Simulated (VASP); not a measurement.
# CaSi (Cmcm) in VASP: single point with r2SCAN

Aim: the single point of CaSi with r2SCAN.

All numbers are computed with VASP 6.6.1; they aren't measurements. Logs are shortened: lines on timing, memory, paths and dates and some standing lists are left out, and cuts for length are marked.

## (1) The cell of the first run

The structure is orthorhombic, space group Cmcm (No. 63). The conventional cell has a = 4.590 Å, b = 10.795 Å, c = 3.910 Å, α = 90.00°, β = 90.00°, γ = 90.00°. Within 4.1 Å of Ca (site symmetry m2m) lie 7 Si at 3.11 to 3.23 Å and 8 Ca at 3.60 to 3.91 Å. Within 3.3 Å of Si (site symmetry m2m) lie 2 Si at 2.47 Å and 7 Ca at 3.11 to 3.23 Å.

## (2) Single point, r2SCAN

POSCAR reads:

```
CaSi
1.0
    2.2950000000     -5.3975000000      0.0000000000
    2.2950000000      5.3975000000      0.0000000000
    0.0000000000      0.0000000000      3.9100000000
Ca Si
2 2
Direct
    0.6400000000      0.3600000000      0.2500000000
    0.3600000000      0.6400000000      0.7500000000
    0.9300000000      0.0700000000      0.2500000000
    0.0700000000      0.9300000000      0.7500000000
```

INCAR.step1 reads:

```
ALGO = Normal
EDIFF = 1E-5
ENCUT = 550
GGA = PE
GGA_COMPAT = False
ISMEAR = 0
LASPH = True
LCHARG = False
LREAL = False
LWAVE = True
NBANDS = 22
NELM = 120
PREC = Accurate
SIGMA = 0.1
```

INCAR.step2 reads:

```
ALGO = Normal
EDIFF = 1E-6
ENCUT = 550
GGA_COMPAT = False
ISIF = 2
ISMEAR = 0
ISTART = 1
LASPH = True
LCHARG = True
LELF = True
LMIXTAU = True
LREAL = False
LVHAR = True
LWAVE = False
METAGGA = R2SCAN
NBANDS = 22
NELM = 120
PREC = Accurate
SIGMA = 0.1
```

KPOINTS reads:

```
k-points
0
Gamma
  4 4 6
```

Potentials or basis: VASP PAW PBE potentials, release 64 (Ca_sv, Si).

On the command line:

```console
$ cat potpaw_PBE.64/Ca_sv/POTCAR potpaw_PBE.64/Si/POTCAR > POTCAR
$ cp INCAR.step1 INCAR
$ mpirun -np 1 vasp_std > vasp.out
$ cp INCAR.step2 INCAR
$ mpirun -np 1 vasp_std > vasp.out
```

OUTCAR:

```text
EDIFF = 1E-6
   ENCUT = 550
   ISIF = 2
   ISMEAR = 0
   ISTART = 1
   LASPH = True
   LREAL = False
   METAGGA = R2SCAN
   NELM = 120
   PREC = Accurate

 ion  position               nearest neighbor table
   1  0.640  0.360  0.250-   4 3.11   4 3.11   4 3.11   4 3.11   3 3.13
   2  0.360  0.640  0.750-   3 3.11   3 3.11   3 3.11   3 3.11   4 3.13
   3  0.930  0.070  0.250-   4 2.47   4 2.47   2 3.11   2 3.11   2 3.11   2 3.11   1 3.13
   4  0.070  0.930  0.750-   3 2.47   3 2.47   1 3.11   1 3.11   1 3.11   1 3.11   2 3.13

  LATTYP: Found a base centered orthorhombic cell.
 ALAT       =     4.5900000000
 B/A-ratio  =     2.3518518519
 C/A-ratio  =     0.8518518519

  Lattice vectors:

 A1 = (   2.2950000000,  -5.3975000000,   0.0000000000)
 A2 = (   2.2950000000,   5.3975000000,   0.0000000000)
 A3 = (   0.0000000000,   0.0000000000,   3.9100000000)

Analysis of symmetry for initial positions (statically):
=====================================================================
 Subroutine PRICEL returns:
 Original cell was already a primitive cell.

 Routine SETGRP: Setting up the symmetry group for a
 base centered orthorhombic supercell.

 Subroutine GETGRP returns: Found  8 space group operations
 (whereof  4 operations were pure point group operations)
 out of a pool of  8 trial point group operations.

The static configuration has the point symmetry C_2h.
 The point group associated with its full space group is D_2h.

Analysis of symmetry for dynamics (positions and initial velocities):
=====================================================================
 Subroutine PRICEL returns:
 Original cell was already a primitive cell.

 Routine SETGRP: Setting up the symmetry group for a
 base centered orthorhombic supercell.

 Subroutine GETGRP returns: Found  8 space group operations
 (whereof  4 operations were pure point group operations)
 out of a pool of  8 trial point group operations.

The dynamic configuration has the point symmetry C_2h.
 The point group associated with its full space group is D_2h.

 Subroutine INISYM returns: Found  8 space group operations
 (whereof  4 operations are pure point group operations),
 and found     1 'primitive' translations

----------------------------------------------------------------------------------------

                                     Primitive cell

  volume of cell :      96.8684

  direct lattice vectors                    reciprocal lattice vectors
     2.295000000 -5.397500000  0.000000000     0.217864924 -0.092635479  0.000000000
     2.295000000  5.397500000  0.000000000     0.217864924  0.092635479  0.000000000
     0.000000000  0.000000000  3.910000000     0.000000000  0.000000000  0.255754476

  length of vectors
     5.865153983  5.865153983  3.910000000     0.236741329  0.236741329  0.255754476

  position of ions in fractional coordinates (direct lattice)
     0.640000000  0.360000000  0.250000000
     0.360000000  0.640000000  0.750000000
     0.930000000  0.070000000  0.250000000
     0.070000000  0.930000000  0.750000000

  ion indices of the primitive-cell ions
   primitive index   ion index
                 1           1
                 2           2
                 3           3
                 4           4

----------------------------------------------------------------------------------------

 KPOINTS: k-points

Automatic generation of k-mesh.
 Grid dimensions read from file:
 generate k-points for:    4    4    6

 Generating k-lattice:

  Cartesian coordinates                     Fractional coordinates (reciprocal lattice)
     0.054466231 -0.023158870  0.000000000     0.250000000  0.000000000  0.000000000
     0.054466231  0.023158870  0.000000000     0.000000000  0.250000000  0.000000000
     0.000000000  0.000000000  0.042625746     0.000000000  0.000000000  0.166666667

  Length of vectors
     0.059185332  0.059185332  0.042625746

  Shift w.r.t. Gamma in fractional coordinates (k-lattice)
     0.000000000  0.000000000  0.000000000

 Subroutine IBZKPT returns following result:
 ===========================================

 Found     28 irreducible k-points:

 Following reciprocal coordinates:
            Coordinates               Weight
  0.000000  0.000000  0.000000      1.000000
  0.250000 -0.000000  0.000000      4.000000
  0.500000 -0.000000  0.000000      2.000000
  0.250000  0.250000  0.000000      2.000000
  0.500000  0.250000  0.000000      4.000000
 -0.250000  0.250000  0.000000      2.000000
[... 16 lines left out ...]
  0.250000 -0.000000  0.500000      4.000000
  0.500000 -0.000000  0.500000      2.000000
 [... further k-points ...]
   k-points           NKPTS =     28   k-points in BZ     NKDIM =     28   number of bands    NBANDS=     22
   number of dos      NEDOS =    301   number of ions     NIONS =      4
   total plane-waves  NPLWV =  69120
   dimension x,y,z NGX =    48 NGY =   48 NGZ =   30
   dimension x,y,z NGXF=    96 NGYF=   96 NGZF=   60
   ions per type =               2   2
   NGX,Y,Z   is equivalent  to a cutoff of  13.61, 13.61, 12.76 a.u.
   NGXF,Y,Z  is equivalent  to a cutoff of  27.21, 27.21, 25.51 a.u.
 SYSTEM =  unknown system
   PREC   = accura    normal or accurate (medium, high low for compatibility)
   ISTART =      1    job   : 0-new  1-cont  2-samecut
   ICHARG =      0    charge: 1-file 2-atom 10-const
   ISPIN  =      1    spin polarized calculation?
   LNONCOLLINEAR =      F non collinear calculations
   LSORBIT =      F    spin-orbit coupling
   LASPH  =      T    aspherical Exc in radial PAW
   ENCUT  =  550.0 eV  40.42 Ry    6.36 a.u.  11.22 11.22  7.48*2*pi/ulx,y,z
   NELM   =    120;   NELMIN=  2; NELMDL=  0     # of ELM steps
   EDIFF  = 0.1E-05   stopping-criterion for ELM
   LREAL  =      F    real-space projection
   EDIFFG = 0.1E-04   stopping-criterion for IOM
   NSW    =      0    number of steps for IOM
   IBRION =     -1    ionic relax: 0-MD 1-quasi-New 2-CG
   NFREE  =      0    steps in history (QN), initial steepest desc. (CG)
   ISIF   =      2    stress and relaxation
   ISYM   =      2    0-nonsym 1-usesym 2-fastsym
   POTIM  = 0.5000    time-step for ionic-motion
   TEBEG  =    0.0;   TEEND  =   0.0 temperature during run
   PSTRESS=    0.0 pullay stress
   NELECT =      28.0000    total number of electrons
   NUPDOWN=      -1.0000    fix difference up-down
   EMIN   =  10.00;   EMAX   =-10.00  energy-range for DOS
   EFERMI =   0.00;   METHOD = LEGACY
   ISMEAR =     0;   SIGMA  =   0.10  broadening in eV -4-tet -1-fermi 0-gaus
   EFERMI_NEDOS =   21; number of points for ismear=-14 and -15
   IALGO  =     38    algorithm
   IMIX   =      4    mixing-type and parameters
     AMIX     =   0.40;   BMIX     =  1.00
     AMIX_MAG =   1.60;   BMIX_MAG =  1.00
  volume/ion in A,a.u.               =      24.22       163.43
  Fermi-wavevector in a.u.,A,eV,Ry     =   1.082431  2.045498 15.941354  1.171656
  Thomas-Fermi vector in A             =   2.218472
   LORBIT       =      0    0 simple, 1 ext, 2 COOP (PROOUT), +10 PAW based schemes
   METAGGA = R2SCAN    functional components
   LHFCALC =     F    Hartree Fock is set to
   AEXX    =    0.0000 exact exchange contribution
   IVDW    =     0    specifies the selected vdW correction
   LEPSILON=     F    determine dielectric tensor
   LRPA    =     F    only Hartree local field effects (RPA)
 non-spin polarized calculation
 Gauss-broadening in eV      SIGMA  =   0.10
  energy-cutoff  :      550.00
  volume of cell :       96.87
 maximum number of plane-waves:      2871
 NGX is ok and might be reduce to    48
   NGX = 23   NGY = 23   NGZ = 15

 number of electron      28.0000001 magnetization

 Free energy of the ion-electron system (eV)
  ---------------------------------------------------
  ext. energy  EPLUGINS =         0.00000000
  ---------------------------------------------------
  free energy    TOTEN  =       -34.01606151 eV

  energy without entropy =      -34.00814693  energy(sigma->0) =      -34.01210422

 E-fermi :   4.8479     XC(G=0):  -9.6773

 val. band max:        4.7736839233   @ k =   0.5000   0.5000   0.0000
 cond. band min:       4.8678425100   @ k =  -0.2500   0.2500   0.3333
 fundamental gap:      0.0941585867
 Fermi energy:         4.8478541692

 k-point     1 :       0.0000    0.0000    0.0000
  band No.  band energies     occupation
      1     -38.1499      2.00000
      2     -38.1234      2.00000
      3     -18.4175      2.00000
      4     -18.3263      2.00000
      5     -18.2953      2.00000
      6     -18.2623      2.00000
[... 14 lines left out ...]
     21       8.4733      0.00000
     22       8.7964      0.00000

 k-point     2 :       0.2500   -0.0000    0.0000
  band No.  band energies     occupation
      1     -38.1469      2.00000
      2     -38.1258      2.00000
      3     -18.4108      2.00000
      4     -18.3469      2.00000
      5     -18.3015      2.00000
      6     -18.2538      2.00000
[... 14 lines left out ...]
     21       8.8105      0.00000
     22       9.5331      0.00000

 k-point     3 :       0.5000   -0.0000    0.0000
  band No.  band energies     occupation
      1     -38.1429      2.00000
      2     -38.1291      2.00000
      3     -18.4062      2.00000
      4     -18.3705      2.00000
      5     -18.2982      2.00000
      6     -18.2486      2.00000
[... 14 lines left out ...]
     21       8.5672      0.00000
     22       8.9202      0.00000

 k-point     4 :       0.2500    0.2500    0.0000
  band No.  band energies     occupation
      1     -38.1429      2.00000
      2     -38.1291      2.00000
      3     -18.4154      2.00000
      4     -18.3421      2.00000
      5     -18.3232      2.00000
      6     -18.2429      2.00000
[... 14 lines left out ...]
     21       8.6915      0.00000
     22       9.3691      0.00000

 k-point     5 :       0.5000    0.2500    0.0000
  band No.  band energies     occupation
      1     -38.1412      2.00000
      2     -38.1314      2.00000
      3     -18.3973      2.00000
      4     -18.3479      2.00000
      5     -18.3000      2.00000
      6     -18.2590      2.00000
[... 14 lines left out ...]
     21       8.9194      0.00000
     22       9.1896      0.00000

 k-point     6 :      -0.2500    0.2500    0.0000
  band No.  band energies     occupation
      1     -38.1460      2.00000
      2     -38.1273      2.00000
      3     -18.3972      2.00000
      4     -18.3419      2.00000
      5     -18.2797      2.00000
      6     -18.2623      2.00000
[... 14 lines left out ...]
     21       8.2960      0.00000
     22       8.9872      0.00000

 k-point     7 :       0.5000    0.5000    0.0000
  band No.  band energies     occupation
      1     -38.1373      2.00000
      2     -38.1359      2.00000
      3     -18.3646      2.00000
      4     -18.3520      2.00000
      5     -18.2988      2.00000
      6     -18.2697      2.00000
[... 324 lines left out ...]
      6     -18.2869      2.00000
[... 14 lines left out ...]
     21       9.0509      0.00000
     22       9.4635      0.00000

 k-point    21 :       0.5000    0.5000    0.3333
  band No.  band energies     occupation
      1     -38.1331      2.00000
      2     -38.1324      2.00000
      3     -18.3939      2.00000
      4     -18.3720      2.00000
      5     -18.3232      2.00000
      6     -18.2820      2.00000
[... 14 lines left out ...]
     21       8.7327      0.00000
     22       8.7514      0.00000

 k-point    22 :       0.0000    0.0000    0.5000
  band No.  band energies     occupation
      1     -38.1315      2.00000
      2     -38.1315      2.00000
      3     -18.3283      2.00000
      4     -18.3283      2.00000
      5     -18.3065      2.00000
      6     -18.3065      2.00000
[... 14 lines left out ...]
     21       9.8533      0.00000
     22       9.8533      0.00000

 k-point    23 :       0.2500   -0.0000    0.5000
  band No.  band energies     occupation
      1     -38.1312      2.00000
      2     -38.1312      2.00000
      3     -18.3559      2.00000
      4     -18.3559      2.00000
      5     -18.3122      2.00000
      6     -18.3122      2.00000
[... 14 lines left out ...]
     21       9.8416      0.00000
     22       9.8416      0.00000

 k-point    24 :       0.5000   -0.0000    0.5000
  band No.  band energies     occupation
      1     -38.1309      2.00000
      2     -38.1309      2.00000
      3     -18.3711      2.00000
      4     -18.3711      2.00000
      5     -18.3188      2.00000
      6     -18.3188      2.00000
[... 14 lines left out ...]
     21       9.6896      0.00000
     22       9.6896      0.00000

 [... further k-points ...]

------------------------ aborting loop because EDIFF is reached ----------------------------------------

  FORCE on cell =-STRESS in cart. coord.  units (eV):
  Direction    XX          YY          ZZ          XY          YZ          ZX
  --------------------------------------------------------------------------------------
  -------------------------------------------------------------------------------------
  Total       -0.8020093     -0.9359804     -0.5138832      0.0000000      0.0000000      0.0000000
  in kB      -13.2650187    -15.4808659     -8.4994908      0.0000000      0.0000000      0.0000000
  external PRESSURE =     -12.4151251 kB  Pullay stress =       0.0000000 kB

 VOLUME and BASIS-vectors are now :
 -----------------------------------------------------------------------------
  energy-cutoff  :      550.00
  volume of cell :       96.87
      direct lattice vectors                 reciprocal lattice vectors
     2.295000000 -5.397500000  0.000000000     0.217864924 -0.092635479  0.000000000
     2.295000000  5.397500000  0.000000000     0.217864924  0.092635479  0.000000000
     0.000000000  0.000000000  3.910000000     0.000000000  0.000000000  0.255754476

 POSITION                                       TOTAL-FORCE (eV/Angst)
 -----------------------------------------------------------------------------------
      2.29500     -1.51130      0.97750         0.000000      0.136747      0.000000
      2.29500      1.51130      2.93250         0.000000     -0.136747     -0.000000
      2.29500     -4.64185      0.97750         0.000000     -0.321540      0.000000
      2.29500      4.64185      2.93250         0.000000      0.321540      0.000000
 -----------------------------------------------------------------------------------
    total drift:                                0.000000      0.000000     -0.000000

  FREE ENERGIE OF THE ION-ELECTRON SYSTEM (eV)
  ---------------------------------------------------
  free  energy   TOTEN  =       -34.0160615149 eV

  energy  without entropy=      -34.0081469345  energy(sigma->0) =      -34.01210422
```

Run time: 5.5 min. Hardware: 1 thread of Intel Xeon (Emerald Rapids), shared host; peak memory 0.3 GiB.

What came out:

```
Free energy            : -34.0161 eV
Pressure               : -1.2 GPa
Largest force          : 0.322 eV/Å
Band gap on the k mesh : zero (bands 14 and 15 overlap by 0.47 eV)
```

Forces on the atoms (eV/Å):
```
Ca   0.000  0.137  0.000
Ca   0.000 -0.137  0.000
Si   0.000 -0.322  0.000
Si   0.000  0.322  0.000
```

Caveat: the k points lie up to 0.37 Å⁻¹ apart; the PAW data sets were made with another functional, which shifts forces and pressure a little.

The gap in the log of VASP goes by the Fermi energy; the results here count the filled bands.